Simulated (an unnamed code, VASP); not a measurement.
**Y (hcp) in two plane-wave programs**

Wanted: the spread between two codes on one cell, functional and k mesh. The cell is taken from a series of runs on this material, whose earlier steps may have relaxed, scaled, displaced or heated it; both programs get it as it stands.

Calculated with the unnamed code; plane waves, with VASP 6.6.1 beside it; PBE0.

## Step 1: Set-up

The structure is hexagonal, space group P6_3/mmc (No. 194). The conventional cell has a = 3.596 Å, b = 3.596 Å, c = 5.601 Å, α = 90.00°, β = 90.00°, γ = 120.00°. Nearest to Y lie 12 Y at 3.49 to 3.60 Å.

## Step 2: VASP: single point, PBE0

A single point takes one fixed geometry, so differences don't come from the geometry; what else differs is listed under the comparison.

Lines of VASP's logs that name or quote its potential files are left out.

The run reads the wave functions of an earlier VASP run, which isn't shown here.

Contents of INCAR:

```
SYSTEM = Y
PREC = Accurate
ENCUT = 400
EDIFF = 1E-06
NELM = 100
ISMEAR = -1
SIGMA = 0.05
LREAL = .FALSE.
ALGO = Normal
LHFCALC = .TRUE.
AEXX = 0.25
GGA = PE
LASPH = .TRUE.
NBANDS = 17
PRECFOCK = Fast
LORBIT = 11
LWAVE = .FALSE.
LCHARG = .FALSE.
KPAR = 8
ISIF = 2
```

Contents of POSCAR:

```
Y
1.0
    3.5963818655      0.0000000000      0.0000000000
   -1.7981909328      3.1145580572      0.0000000000
    0.0000000000      0.0000000000      5.6008211924
Y
2
Direct
    0.3333333333      0.6666666667      0.2500000000
    0.6666666667      0.3333333333      0.7500000000
```

Contents of KPOINTS:

```
Automatic mesh
0
Gamma
7 7 4
0 0 0
```

Potentials, in the order of the species: Y_sv (PBE family, release 64).

Command:

```bash
> mpirun -np 8 vasp_std
```

Numbers of over 12 decimals in the logs are rounded to 6 here.

What it wrote:

```text
[banner, memory and clock lines left out]
running    8 mpi-ranks, on    1 nodes
 distrk:  each k-point on    1 cores,    8 groups
 distr:  one band on    1 cores,    1 groups

 POSCAR found type information on POSCAR Y
 POSCAR found :  1 types and       2 ions
|                                                                             |
|           W    W    AA    RRRRR   N    N  II  N    N   GGGG   !!!           |
|           W    W   A  A   R    R  NN   N  II  NN   N  G    G  !!!           |
|           W    W  A    A  R    R  N N  N  II  N N  N  G       !!!           |
|           W WW W  AAAAAA  RRRRR   N  N N  II  N  N N  G  GGG   !            |
|           WW  WW  A    A  R   R   N   NN  II  N   NN  G    G                |
|           W    W  A    A  R    R  N    N  II  N    N   GGGG   !!!           |
|                                                                             |
|     For optimal performance we recommend to set                             |
|       NCORE = 2 up to number-of-cores-per-socket                            |
|     NCORE specifies how many cores store one orbital (NPAR=cpu/NCORE).      |
|     This setting can greatly improve the performance of VASP for DFT.       |
|     The default, NCORE=1 might be grossly inefficient on modern             |
|     multi-core architectures or massively parallel machines. Do your        |
|     Unfortunately you need to use the default for GW and RPA                |
|     calculations (for HF NCORE is supported but not extensively tested      |
|     yet).                                                                   |
|                                                                             |

 LDA part: xc-table for (Slater+PW92), standard interpolation
 found WAVECAR, reading the header
 POSCAR, INCAR and KPOINTS ok, starting setup
 FFT: planning ... GRIDC
 FFT: planning ... GRID_SOFT
 FFT: planning ... GRID
 reading WAVECAR
 the WAVECAR file was read successfully
 initial charge from wavefunction
 entering main loop
       N       E                     dE             d eps       ncg     rms          rms(c)
DAV:   1    -0.160915076037E+02   -0.16092E+02   -0.74025E-01  1033   0.305E+00    0.229E+00
DAV:   2    -0.161204130691E+02   -0.28905E-01   -0.48681E-02   954   0.825E-01    0.279E+00
DAV:   3    -0.161185171936E+02    0.18959E-02   -0.79983E-03  1017   0.489E-01    0.219E+00
DAV:   4    -0.161175286694E+02    0.98852E-03   -0.31201E-03  1210   0.280E-01    0.151E+00
DAV:   5    -0.161173030265E+02    0.22564E-03   -0.90740E-04  1328   0.125E-01    0.942E-01
DAV:   6    -0.161172557272E+02    0.47299E-04   -0.24263E-04  1343   0.577E-02    0.566E-01
DAV:   7    -0.161172459346E+02    0.97926E-05   -0.58752E-05  1068   0.294E-02    0.333E-01
DAV:   8    -0.161172445320E+02    0.14027E-05   -0.15130E-05   957   0.203E-02    0.192E-01
DAV:   9    -0.161172451215E+02   -0.58952E-06   -0.43560E-06   739   0.141E-02
   1 F= -.16117245E+02 E0= -.16114324E+02  d E =-.584213E-02
```

Parts of OUTCAR (step 2):

```text
ion  position               nearest neighbor table
   1  0.333  0.667  0.250-   2 3.49   2 3.49   2 3.49   2 3.49   2 3.49   2 3.49
   2  0.667  0.333  0.750-   1 3.49   1 3.49   1 3.49   1 3.49   1 3.49   1 3.49

  LATTYP: Found a hexagonal cell.
 ALAT       =     3.5963818655
 C/A-ratio  =     1.5573488583

 Subroutine GETGRP returns: Found 24 space group operations
 (whereof 12 operations were pure point group operations)

The static configuration has the point symmetry D_3d.
 The point group associated with its full space group is D_6h.

 Found     24 irreducible k-points:

   k-points           NKPTS =     24   k-points in BZ     NKDIM =    196   number of bands    NBANDS=     17

   dimension x,y,z NGX =    24 NGY =   24 NGZ =   40
   dimension x,y,z NGXF=    48 NGYF=   48 NGZF=   80

   ENCUT  =  400.0 eV  29.40 Ry    5.42 a.u.   5.86  5.86  9.13*2*pi/ulx,y,z

   NELECT =      22.0000    total number of electrons

 k-points in reciprocal lattice and weights: Automatic mesh
   0.00000000  0.00000000  0.00000000       0.005
   0.14285714  0.00000000  0.00000000       0.031
   0.28571429 -0.00000000  0.00000000       0.031
   0.42857143 -0.00000000  0.00000000       0.031
   0.14285714  0.14285714  0.00000000       0.031
   0.28571429  0.14285714  0.00000000       0.061
   0.42857143  0.14285714  0.00000000       0.031
   0.28571429  0.28571429  0.00000000       0.031
   0.00000000  0.00000000  0.25000000       0.010
[...]
0.42857143  0.14285714  0.50000000       0.031
   0.28571429  0.28571429  0.50000000       0.031

  exchange ACFDT corr.  =         0.00000000  see jH, gK, PRB 81, 115126

 average (electrostatic) potential at core
       1 -32.6804       2 -32.6804

 E-fermi :   3.3521

 k-point     1 :       0.0000    0.0000    0.0000
  band No.  band energies     occupation
    ...
      6     -21.3917      2.00000
      7     -21.3917      2.00000
      8     -21.3385      2.00000
      9      -2.9023      2.00000
     10       0.6734      2.00000
     11       4.5014      0.00000
     12       6.0016      0.00000
     13       6.0016      0.00000
     14       6.4372      0.00000
     15       6.7221      0.00000
    ...

 k-point     2 :       0.1429    0.0000    0.0000
  band No.  band energies     occupation
    ...
      6     -21.4862      2.00000
      7     -21.4019      2.00000
      8     -21.3604      2.00000
      9      -2.3911      2.00000
     10       1.1262      2.00000
     11       3.9534      0.00001
     12       5.0519      0.00000
     13       6.1888      0.00000
     14       6.4381      0.00000
     15       6.6411      0.00000
    ...

 k-point     3 :       0.2857   -0.0000    0.0000
  band No.  band energies     occupation
    ...
      7     -21.4289      2.00000
      8     -21.4254      2.00000
      9      -1.0586      2.00000
     10       1.8828      2.00000
     11       2.5760      2.00000
     12       3.8380      0.00012
     13       5.6369      0.00000
     14       5.9295      0.00000
     15       6.0887      0.00000
     16       7.6829      0.00000
    ...

  Total        1.3428613      1.3428613      0.8795016     -0.0000000      0.0000000     -0.0000000
  in kB       34.2947620     34.2947620     22.4612174     -0.0000000      0.0000000     -0.0000000
  external PRESSURE =      30.3502471 kB  Pullay stress =       0.0000000 kB

  energy-cutoff  :      400.00
  volume of cell :       62.74
      direct lattice vectors                 reciprocal lattice vectors
     3.596381866  0.000000000  0.000000000     0.278057236  0.160536420  0.000000000
    -1.798190933  3.114558057  0.000000000     0.000000000  0.321072840  0.000000000
     0.000000000  0.000000000  5.600821192     0.000000000  0.000000000  0.178545246

 POSITION                                       TOTAL-FORCE (eV/Angst)
 -----------------------------------------------------------------------------------
     -0.00000      2.07637      1.40021        -0.000000     -0.000000     -0.000000
      1.79819      1.03819      4.20062         0.000000      0.000000      0.000000
 -----------------------------------------------------------------------------------
    total drift:                               -0.000000     -0.000000      0.000000

  FREE ENERGIE OF THE ION-ELECTRON SYSTEM (eV)
  ---------------------------------------------------
  free  energy   TOTEN  =       -16.1172451215 eV

  energy  without entropy=      -16.1114029952  energy(sigma->0) =      -16.11432406

 total charge
# of ion       s       p       d       f       tot
--------------------------------------------------
    1        2.278   6.280   0.878   0.008   9.444
    2        2.278   6.280   0.878   0.008   9.444
--------------------------------------------------
tot          4.556  12.561   1.755   0.016  18.888

[... 3 further parts left out ...]
```

The run ends at a pressure of 3.04 GPa.

## Step 3: unnamed code: single point, PBE0

The unnamed code runs on its default PAW (the set named soft_2) files.

The same cell, functional, mesh and smearing now go to the unnamed code.

Contents of input.yaml:

```yaml
crystal:
  lattice:
    - [3.5963818655, 0.0, 0.0]
    - [-1.7981909328, 3.1145580572, 0.0]
    - [0.0, 0.0, 5.6008211924]
  atoms:
    - { symbol: "Y", position: [0.3333333333, 0.6666666667, 0.25] }
    - { symbol: "Y", position: [0.6666666667, 0.3333333333, 0.75] }
basis:
  ecutwfc: 420
  xc_grid: 2
hamiltonian:
  xc: pbe0
kpoints:
  mp_grid: { grid: [7, 7, 4] }
scf:
  occupations: { method: fermi_dirac, width: 0.05 }
  max_iter: 150
output:
  forces: true
  stress: true
checkpoint:
  write: "../Y.pbe0.run"
  compress: false
  write_wavefunctions: false
  write_every: 100000
```

Command:

```bash
> dft run input.yaml --threads 8 --pin off --max-ram 13189MiB --backend cpu --events-out ev --progress --plain --runs-dir out
```

What it wrote:

```text
Warning: output.stress: scf.convergence.dr2_threshold = 1e-7 eV (the SCF's general default) is looser than the 2e-10 eV advised for a printed stress (1e-10 eV for each atom of the cell: 2). What an SCF threshold leaves in a stress goes as its square root, and in the free energy as the threshold itself, and one threshold admits the most on a small cell: [figures from the program's tests cut] Set scf.convergence.dr2_threshold to 2e-10 eV or tighter. The threshold is an SCF's pass mark: one that does not reach it within its budget of iterations ends unconverged, or closes short of it on a stop that the run arms, and scf.convergence.dr2_threshold's page says what that costs each kind of run
Warning: output.stress: scf.exx.energy_threshold = 1e-6 eV is looser than the 2e-8 eV advised for a stress under a hybrid functional (1e-8 eV for each atom of the cell: 2). Every SCF of the exchange loop can meet its threshold on dr2 while the loop round them stops early: no threshold on dr2 bounds what that leaves in the stress. Set scf.exx.energy_threshold to 2e-8 eV or tighter. The threshold is the loop's pass mark: a loop that does not reach it within its budget of cycles ends unconverged, and scf.exx.energy_threshold's page has the law
Engine: dft, x86_64-unknown-linux-gnu
Pseudopotentials: kind: paw
Pseudopotential: Y, paw, valence charge 11, recommended cutoff 420 eV (normal), Y.paw
Functional definition: PBE0
  parameter a = 0.25
  parameter kappa = 0.804
  parameter beta = 0.066725
  exchange = (1 - a)*pbe_x(kappa = kappa, mu = beta*pi^2/3) + a*exact_x
  correlation = pbe_c(beta = beta)
Crystal: 2 atoms, lattice volume = 62.736 Å³
Basis set: ecut = 420 eV, 1207 PW (Γ), exchange–correlation on 50×50×80 points (8 copies of the dense FFT grid, shifted against one another)
Bands: 15, of which v1, the nominal top of the filled ones, is band 11 counted from 1 (10 counted from 0)
Symmetry: 24 space group operations
Space group: P63/mmc (ITA 194), of the structure as read, at distance tolerance 4.0e-5 Å
k-points: 24 of 196
Non-local potential: Y, projectors of the file, l = 0: 3, l = 1: 2, l = 2: 2, l = 3: 1
PAW form: soft (Blöchl's): semilocal exchange-correlation on the pseudo side does not see the compensation charge
PAW frozen core: Y, regenerated for the run's functional, and the local potential with it (the file was generated under x = pbe(κ = 0.804, μ = 0.219515), c = pbe(β = 0.066725))
PAW one-centre angular grid: Y, 590 points (default); XC on 64 Gauss nodes
Initial density: superposition of atomic densities (neutral atoms: chi_scale 0, normalization atom), corrected by the library's trained network
Initial wavefunctions: pseudopotential atomic-orbital guess
Functional: x = pbe(κ = 0.804, μ = 0.219515), c = pbe(β = 0.066725), warm-up for x = 0.75 pbe(κ = 0.804, μ = 0.219515) + 0.25 exact, c = pbe(β = 0.066725)
SCF iter   1: F=—  HF=-7697.338909 eV  |F-HF|=—  |Δ(HF+E_count)|=         —  Δρ=2.11e-3  dr2=3.52e-3  ethr=1.77e-3  ⟨swp⟩=5.1  Hψ=1441  notcnv=0
preconditioner: auto → Kerker (q_TF=auto, 2.291 Å⁻¹)  [metal: Δε(μ)=0.042 eV  Ē_g=2.617 eV  σ=0.050 eV  W_gap=0.21  n_scr=10 (ndim 8)  ℏωp=11.5 eV  f_vac=0.000  D(μ)=3.60/eV (n_scr^D=34)]
SCF iter   2: F=—  HF=-7697.339244 eV  |F-HF|=—  |Δ(HF+E_count)|=   3.35e-4  Δρ=1.39e-3  dr2=1.66e-3  ethr=1.60e-5  ⟨swp⟩=3.0  Hψ=750  notcnv=0
iter 3 solved again at ethr=1.21e-7 eV; its pass at ethr=7.56e-6 eV (dr2=2.66e-5 eV) is discarded
SCF iter   3: F=—  HF=-7697.339178 eV  |F-HF|=—  |Δ(HF+E_count)|=   6.57e-5  Δρ=2.84e-4  dr2=3.21e-5  ethr=1.21e-7  ⟨swp⟩=3.8  Hψ=1642  notcnv=0
SCF iter   4: F=—  HF=-7697.339174 eV  |F-HF|=—  |Δ(HF+E_count)|=   4.16e-6  Δρ=1.18e-4  dr2=8.68e-6  ethr=1.21e-7  ⟨swp⟩=3.0  Hψ=918  notcnv=0
SCF iter   5: F=—  HF=-7697.339172 eV  |F-HF|=—  |Δ(HF+E_count)|=   2.30e-6  Δρ=3.78e-5  dr2=7.58e-7  ethr=3.95e-8  ⟨swp⟩=2.8  Hψ=682  notcnv=0
SCF iter   6: F=—  HF=-7697.339172 eV  |F-HF|=—  |Δ(HF+E_count)|=   1.31e-7  Δρ=2.47e-6  dr2=3.79e-9  ethr=3.45e-9  ⟨swp⟩=3.2  Hψ=870  notcnv=0
SCF iter   7: F=-7697.339172 eV  HF=-7697.339172 eV  |F-HF|=3.55e-11  |Δ(HF+E_count)|=   2.41e-9  Δρ=5.89e-7  dr2=1.48e-10  ethr=1.72e-11  ⟨swp⟩=4.7  Hψ=849  notcnv=0
SCF 1 converged in 7 iterations: F = -7697.339172 eV  dr2 = 1.48e-10
  greatest PAW one-centre occupation: 0.994 electrons in one spin orbital (limit 2), on the Y atom at site 1 (counted from 0), in its partial waves of l = 0
Initial density: handed on by an earlier stage of this run
Initial wavefunctions: those handed on with the density
Functional: x = 0.75 pbe(κ = 0.804, μ = 0.219515) + 0.25 exact, c = pbe(β = 0.066725)
Frozen-core exchange: fock
iter 1 solved again at ethr=8.16e-5 eV; its pass at ethr=1.00e-1 eV (dr2=1.80e-2 eV) is discarded
SCF iter   1: F=—  HF=-7701.485692 eV  |F-HF|=—  |Δ(HF+E_count)|=         —  Δρ=4.49e-3  dr2=2.81e-2  ethr=8.16e-5  ⟨swp⟩=4.0  Hψ=1691  notcnv=0
preconditioner: auto → none  [insulator: Δε(μ)=0.263 eV  Ē_g=3.898 eV  σ=0.050 eV  W_gap=0.83  n_scr=10 (ndim 8)  ℏωp=11.5 eV  f_vac=0.000  D(μ)=0.88/eV (n_scr^D=2)]
[...]
SCF 2 converged in 6 iterations: F = -7701.476395 eV  dr2 = 2.64e-9
  greatest PAW one-centre occupation: 0.995 electrons in one spin orbital (limit 2), on the Y atom at site 1 (counted from 0), in its partial waves of l = 0
hybrid outer 1: dexx = +2.623e-2 eV, tail = 1.59e-2 eV
Frozen-core exchange: fock
[...]
preconditioner: auto → none  [insulator: Δε(μ)=0.404 eV  Ē_g=3.915 eV  σ=0.050 eV  W_gap=0.84  n_scr=10 (ndim 8)  ℏωp=11.5 eV  f_vac=0.000  D(μ)=0.70/eV (n_scr^D=2)]
[...]
SCF 3 stopped early in 3 iterations: F = -7701.510650 eV  dr2 = 1.47e-4
hybrid outer 2: dexx = +3.049e-3 eV, tail = 1.41e-3 eV, Δε = 2.21e-1 eV (about 3.52e-2 eV left of the loop's levels)
Frozen-core exchange: fock
SCF iter   1: F=—  HF=-7701.510819 eV  |F-HF|=—  |Δ(HF+E_count)|=         —  Δρ=1.11e-4  dr2=2.51e-5  ethr=6.74e-6  ⟨swp⟩=3.1  Hψ=766  notcnv=0
preconditioner: auto → none  [insulator: Δε(μ)=0.414 eV  Ē_g=3.920 eV  σ=0.050 eV  W_gap=0.84  n_scr=10 (ndim 8)  ℏωp=11.5 eV  f_vac=0.000  D(μ)=0.69/eV (n_scr^D=2)]
SCF iter   2: F=—  HF=-7701.510819 eV  |F-HF|=—  |Δ(HF+E_count)|=   9.34e-7  Δρ=3.06e-5  dr2=1.83e-5  ethr=2.99e-8  ⟨swp⟩=3.7  Hψ=738  notcnv=0
SCF iter   3: F=—  HF=-7701.510954 eV  |F-HF|=—  |Δ(HF+E_count)|=   1.35e-4  Δρ=3.42e-5  dr2=3.72e-6  ethr=1.58e-9  ⟨swp⟩=4.5  Hψ=1096  notcnv=0
SCF iter   4: F=—  HF=-7701.510953 eV  |F-HF|=—  |Δ(HF+E_count)|=   3.09e-7  Δρ=1.17e-5  dr2=2.74e-6  ethr=1.58e-9  ⟨swp⟩=3.0  Hψ=713  notcnv=0
SCF iter   5: F=—  HF=-7701.510961 eV  |F-HF|=—  |Δ(HF+E_count)|=   7.87e-6  Δρ=1.49e-5  dr2=7.64e-7  ethr=2.23e-10  ⟨swp⟩=4.5  Hψ=1129  notcnv=0
SCF iter   6: F=—  HF=-7701.510961 eV  |F-HF|=—  |Δ(HF+E_count)|=   6.36e-8  Δρ=2.04e-6  dr2=5.65e-7  ethr=2.23e-10  ⟨swp⟩=3.1  Hψ=713  notcnv=0
Mixer restart at iter 6: flushing history
SCF iter   7: F=—  HF=-7701.510963 eV  |F-HF|=—  |Δ(HF+E_count)|=   1.57e-6  Δρ=7.01e-6  dr2=1.67e-7  ethr=7.23e-12  ⟨swp⟩=5.0  Hψ=1238  notcnv=0
SCF iter   8: F=—  HF=-7701.510963 eV  |F-HF|=—  |Δ(HF+E_count)|=   3.23e-7  Δρ=3.99e-6  dr2=3.64e-8  ethr=7.23e-12  ⟨swp⟩=4.5  Hψ=1025  notcnv=0
SCF iter   9: F=-7701.510963 eV  HF=-7701.510963 eV  |F-HF|=7.73e-11  |Δ(HF+E_count)|=   8.06e-8  Δρ=4.05e-7  dr2=1.96e-10  ethr=7.23e-12  ⟨swp⟩=4.5  Hψ=1007  notcnv=0
SCF 4 converged in 9 iterations: F = -7701.510963 eV  dr2 = 1.96e-10
  Residual-converged pass: ⟨swp⟩=2.0  Hψ=533  notcnv=0  max |occ|·‖R‖ = 2.4e-6 eV (tolerance 2.4e-6 eV)  dr2=1.95e-10  dr2_onsite=2.00e-12  max |Δocc| = 3.1e-13
hybrid outer 3: dexx = +9.118e-5 eV, tail = 1.10e-8 eV, Δε = 1.02e-2 eV (about 9.19e-5 eV left of the loop's levels)
hybrid SCF converged: 3 outer / 18 inner (+7 warm-up), last move |dexx| = 9.12e-5 eV, tail = 1.10e-8 eV
Stability not checked: this state was not tested for a lower state beside it, because the functional holds exact exchange (a hybrid, or Hartree-Fock), whose exchange loop this test does not read (fock_operator; see scf.lower_state_search)
Free energy (F): -7701.510963 eV
Frozen-core exchange: fock
Harris-Foulkes:  -7701.510963 eV  (|F-HF|=7.73e-11)
Internal energy: -7701.505078 eV  (E = F + TS)
E sigma→0 (E₀):  -7701.508020 eV
Entropy (-TS):   -0.005885 eV (-2.942 meV/atom)
Fermi energy:    9.959325 eV
--- Per-component energies (eV) ---
  E_band       = -277.258646
  E_kinetic    = 608.546724
  E_local      = -1188.345105  (includes V_loc(G=0)·N_el)
  E_nonlocal   = 99.828661
  E_hartree    = 374.901911
  E_xc         = -266.913255
  E_vxc        = -306.411258  (∫ρ·V_xc dr)
  E_exx        = -61.762949  (= α·E_x^exact, valence–valence)
  E_paw        = -5671.909083  (= ΣΔE_a)
  E_vpaw       = -117.155152  (= ΣTr[D̂ρ^β])
  E_aug_tail   = 0.000006  (compensation charges beyond the density's cutoff)
  E_ewald      = -1595.117916
  E_core_change = -0.734071  (= ΣΔE_core)
  E_smearing   = -0.005885  (= −TS)
  E_closure    = 0.000000  (closes the sum)
  Σ components = -7701.510963   (vs F -7701.510963, Δ=-9.09e-13)
--- Forces (eV/Å), atoms counted from 1 ---
  atom   1  Y      0.00000000     0.00000000     0.00000000
  atom   2  Y     -0.00000000    -0.00000000     0.00000000
  max |Σ_I F_I| component: 2.78e-17 eV/Å
--- Stress (GPa, compression-positive) ---
        3.719336      -0.000000       0.000000
        0.000000       3.719336       0.000000
        0.000000       0.000000       2.514208
  P = ⅓ Tr σ = 3.3176 GPa (33.176 kbar)
--- Band table (eV; the first three rows and the last of 24) ---
  k-point 0: bands = [... 7 lower, -14.6641, 3.8057, 7.3370, 11.1459, 12.6355, 12.6355]
  k-point 1: bands = [... 7 lower, -14.7338, 4.2984, 6.8947, 11.0277, 12.4705, 12.4705]
  k-point 2: bands = [... 7 lower, -14.7731, 5.5694, 5.5694, 11.5912, 11.5912, 12.5436]
  k-point 23: bands = [... 7 lower, -14.7957, 8.5890, 8.5890, 10.2234, 10.2234, 10.6993]
  guard bands above this table: 2 of the run's 15 bands. The solve was not asked for them (output.publish_guard_bands: true or output.eigenvalues: true publishes all)
```

It took 7.4 s on 8 threads of Intel Xeon Platinum 8488C (Sapphire Rapids), shared host.

The run ends at a pressure of 3.32 GPa.

## Step 4: Side by side

Known differences besides the potentials themselves: exact exchange at q = 0 is treated differently, which shows on coarse meshes; VASP keeps PBE cores, the unnamed code makes them for the functional; the cutoff is 420 eV in the unnamed code and 400 eV in VASP; VASP takes a coarser grid for exact exchange (PRECFOCK = Fast). Total energies have different zeros and are not compared.

Both answers:

| quantity | unnamed code | VASP | difference |
| --- | --- | --- | --- |
| pressure (GPa) | 3.32 | 3.04 | +0.28 |

## Step 5: What came out

* difference in pressure (single point, PBE0): 0.28 GPa

In words: The difference in pressure is 0.28 GPa (single point, PBE0), within the 1 GPa picked in this series as the mark of a large difference. How closely two codes agree says nothing of how well the functional describes the real material.

[Lines on the potential files, build, host, timing and source positions are cut from VASP's logs without a mark.]

[Logs are printed without paths, hosts, clocks, repeated set-up lines and the standing remarks that a program may print on its own settings, such as how far it seeks lower states.]

[Hosts, paths, dates, database ids (printed as entryN), source tags and the programs' standing remarks are cut or masked in the printed files.]

[VASP runs that did not converge can be left out without a line of their own.]
